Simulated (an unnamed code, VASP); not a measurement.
# InP: VASP beside the unnamed code, part 2 of 2

Wanted: the spread between two codes on one cell, functional and k mesh. Of the first pair: The structure shown is the end of the unnamed-code relaxation below.

VASP 6.6.1 and the unnamed code.

So far. Step 3 (VASP: single point, r2SCAN, cell relaxed in part, pair …): The run ends at a pressure of 1.20 GPa, with forces up to 0.0032 eV/Å.

### Step 6. VASP: single point, r2SCAN, start cell, pair 2

Level of this step: r2SCAN; plane waves and PAW (P, In_d) (VASP).

The same cell, functional, mesh and smearing now go to VASP, with its own data sets.

INCAR

```
SYSTEM = InP
PREC = Accurate
ENCUT = 440
EDIFF = 1E-06
NELM = 120
ISMEAR = 0
SIGMA = 0.02
LREAL = .FALSE.
ALGO = Normal
METAGGA = R2SCAN
LASPH = .TRUE.
NBANDS = 15
LORBIT = 11
LWAVE = .FALSE.
LCHARG = .FALSE.
ISIF = 2
GGA_COMPAT = .FALSE.
EFERMI = MIDGAP
LMIXTAU = .TRUE.
KPAR = 2
```

POSCAR

```
InP
1.0
   -0.0448130000      2.9098730000      2.9851650000
    2.9098730000     -0.0448130000      2.9851650000
    2.8650600000      2.8650600000      0.0000000000
P In
1 1
Direct
    0.7482907980      0.7482907980      0.7517092020
    0.0017091183      0.0017091183      0.9982908817
```

KPOINTS

```
Automatic mesh
0
Gamma
12 12 12
0 0 0
```

Potentials, in the order of the species: P and In_d (PBE family, release 64).

Run with:

```bash
mpirun -np 2 vasp_std
```

Numbers of over 12 decimals in the logs are rounded to 6 here.

What it wrote:

```text
[banner, memory and clock lines left out]
running    2 mpi-ranks, on    1 nodes
[...]
[... a notice as in an earlier step ...]

 LDA part: xc-table for (None), standard interpolation
 POSCAR, INCAR and KPOINTS ok, starting setup
[...]
entering main loop
       N       E                     dE             d eps       ncg     rms          rms(c)
DAV:   1     0.823473772250E+02    0.82347E+02   -0.78543E+03  8465   0.121E+03
DAV:   2    -0.286229623451E+02   -0.11097E+03   -0.10653E+03  9352   0.295E+02
DAV:   3    -0.356847569624E+02   -0.70618E+01   -0.70292E+01 10815   0.776E+01
DAV:   4    -0.358798753771E+02   -0.19512E+00   -0.19505E+00 11243   0.139E+01
[...]
DAV:  16    -0.322835184120E+02   -0.18823E-04   -0.19281E-05 10983   0.443E-02    0.145E-02
DAV:  17    -0.322835194740E+02   -0.10620E-05   -0.55132E-07  8102   0.623E-03    0.166E-02
DAV:  18    -0.322835197598E+02   -0.28585E-06   -0.45346E-07  6972   0.606E-03
   1 F= -.32283520E+02 E0= -.32283520E+02  d E =0.000000E+00
```

Hardware: 2 MPI ranks of Intel Xeon Platinum 8481C at 2.70GHz (Sapphire Rapids), shared host.

From OUTCAR (step 6):

```text
  Total        0.5499794      0.5499794      0.1666754      0.5533439      0.0000000      0.0000000
  in kB       17.4346641     17.4346641      5.2837061     17.5413224      0.0000000      0.0000000
  external PRESSURE =      13.3843448 kB  Pullay stress =       0.0000000 kB

 POSITION                                       TOTAL-FORCE (eV/Angst)
 -----------------------------------------------------------------------------------
      4.29759      4.29759      4.46754         0.000000      0.000000     -0.088128
      2.86506      2.86506      0.01020         0.000000      0.000000      0.088128
 -----------------------------------------------------------------------------------
    total drift:                               -0.000010     -0.000010      0.001139

  FREE ENERGIE OF THE ION-ELECTRON SYSTEM (eV)
  ---------------------------------------------------
  free  energy   TOTEN  =       -32.2835197598 eV

  energy  without entropy=      -32.2835197598  energy(sigma->0) =      -32.28351976

[... 1 part as in an earlier step ...]

[... 2 further parts left out ...]
[key lines of the parts left out:]
E-fermi :   5.5966
```

The run ends at a pressure of 1.34 GPa, with forces up to 0.088 eV/Å.

### Step 7. Differences

What differs besides the data sets and the points named for the pairs above, as far as they apply: the cutoff is 500 eV in the unnamed code and 440 eV in VASP. Total energies have different zeros and are not compared.

Forces (eV/Å; atoms numbered as in POSCAR):

```
atom       unnamed x, y, z          VASP x, y, z
  P1  0.000, 0.000, -0.091  0.000, 0.000, -0.088
 In2   0.000, 0.000, 0.091   0.000, 0.000, 0.088
```

The forces differ by 1.6 meV/Å r.m.s., which is 3.1 % of the r.m.s. force of 0.051 eV/Å (both taken over all components).

### Step 8. The unnamed code: relaxation, r2SCAN

This run makes the geometry at which the two programs are then compared. The cell compared in this pair holds 50.81 Å³, against 50.54 Å³ for the pair before.

The structure compared here is the end of the unnamed-code relaxation.

This is the run of step 5 again, met here at its other cell.

### Step 9. VASP: single point, r2SCAN, cell relaxed in part, pair 3

The same cell, functional, mesh and smearing now go to VASP, with its own data sets.

Edit INCAR of step 6 so:

```diff
@@ -2,3 +2,3 @@
 PREC = Accurate
-ENCUT = 440
+ENCUT = 550
 EDIFF = 1E-06
```

POSCAR

```
InP
1.0
   -0.0450960111      2.9101561842      3.0004440523
    2.9101561842     -0.0450960111      3.0004440523
    2.8650601731      2.8650601731      0.0000000000
P In
1 1
Direct
    0.7474187350      0.7474187350      0.7525812650
    0.0025812650      0.0025812650      0.9974187350
```

KPOINTS is that of step 6.

Run with:

```bash
mpirun -np 2 vasp_std
```

What it wrote:

```text
[... set-up lines as in an earlier step ...]
 entering main loop
       N       E                     dE             d eps       ncg     rms          rms(c)
DAV:   1     0.905770791900E+02    0.90577E+02   -0.89357E+03  8464   0.143E+03
DAV:   2    -0.278072097863E+02   -0.11838E+03   -0.11375E+03  9212   0.324E+02
DAV:   3    -0.356628642103E+02   -0.78557E+01   -0.78087E+01 10794   0.830E+01
DAV:   4    -0.358823892275E+02   -0.21953E+00   -0.21942E+00 10925   0.147E+01
[...]
DAV:  18    -0.322853923294E+02   -0.27320E-05   -0.25730E-06  9023   0.204E-02    0.280E-03
DAV:  19    -0.322853947756E+02   -0.24462E-05   -0.20112E-06  8586   0.167E-02    0.455E-03
DAV:  20    -0.322853949919E+02   -0.21637E-06   -0.15105E-07  5376   0.608E-03
   1 F= -.32285395E+02 E0= -.32285395E+02  d E =0.000000E+00
```

OUTCAR, selected parts (step 9):

```text
  Total        0.4244752      0.4244752     -0.0444482      0.4690844      0.0000000      0.0000000
  in kB       13.3850221     13.3850221     -1.4015884     14.7916879      0.0000000      0.0000000
  external PRESSURE =       8.4561519 kB  Pullay stress =       0.0000000 kB

 POSITION                                       TOTAL-FORCE (eV/Angst)
 -----------------------------------------------------------------------------------
      4.29759      4.29759      4.48518        -0.000000     -0.000000      0.002643
      2.86506      2.86506      0.01549         0.000000      0.000000     -0.002643
 -----------------------------------------------------------------------------------
    total drift:                                0.000000      0.000000     -0.000042

  FREE ENERGIE OF THE ION-ELECTRON SYSTEM (eV)
  ---------------------------------------------------
  free  energy   TOTEN  =       -32.2853949919 eV

  energy  without entropy=      -32.2853949919  energy(sigma->0) =      -32.28539499

[... 1 part as in an earlier step ...]

[... 2 further parts left out ...]
[key lines of the parts left out:]
E-fermi :   5.5359
```

The run ends at a pressure of 0.85 GPa, with forces up to 0.0026 eV/Å.

### Step 10. Side by side

Both answers:

| quantity | unnamed code | VASP | difference |
| --- | --- | --- | --- |
| pressure (GPa) | 0.98 | 0.85 | +0.13 |
| gap on the k mesh (eV) | 0.914 | 0.920 | -0.007 |

The largest component of a force difference here is 3 meV/Å. A gap on the mesh is an upper bound, since the band edges may lie between its points.

### Step 11. Results

```json
{
 "difference in gap on the k mesh (single point, r2SCAN, cell relaxed in part, pair 1)": "-0.0058 eV",
 "r.m.s. force difference (single point, r2SCAN, start cell, pair 2)": "1.6 meV/Å",
 "difference in gap on the k mesh (single point, r2SCAN, cell relaxed in part, pair 3)": "-0.0065 eV"
}
```

The r.m.s. force difference is 1.6 meV/Å (single point, r2SCAN, start cell, pair 2), within the 12 meV/Å picked in this series as the mark of a large difference. How closely two codes agree says nothing of how well the functional describes the real material.

[Lines on the potential files, build, host, timing and source positions are cut from VASP's logs without a mark.]

[Logs are printed without paths, hosts, clocks, repeated set-up lines and the standing remarks that a program may print on its own settings, such as how far it seeks lower states.]

[Hosts, paths, dates, database ids (printed as entryN), source tags and the programs' standing remarks are cut or masked in the printed files.]

[VASP runs that did not converge can be left out without a line of their own.]
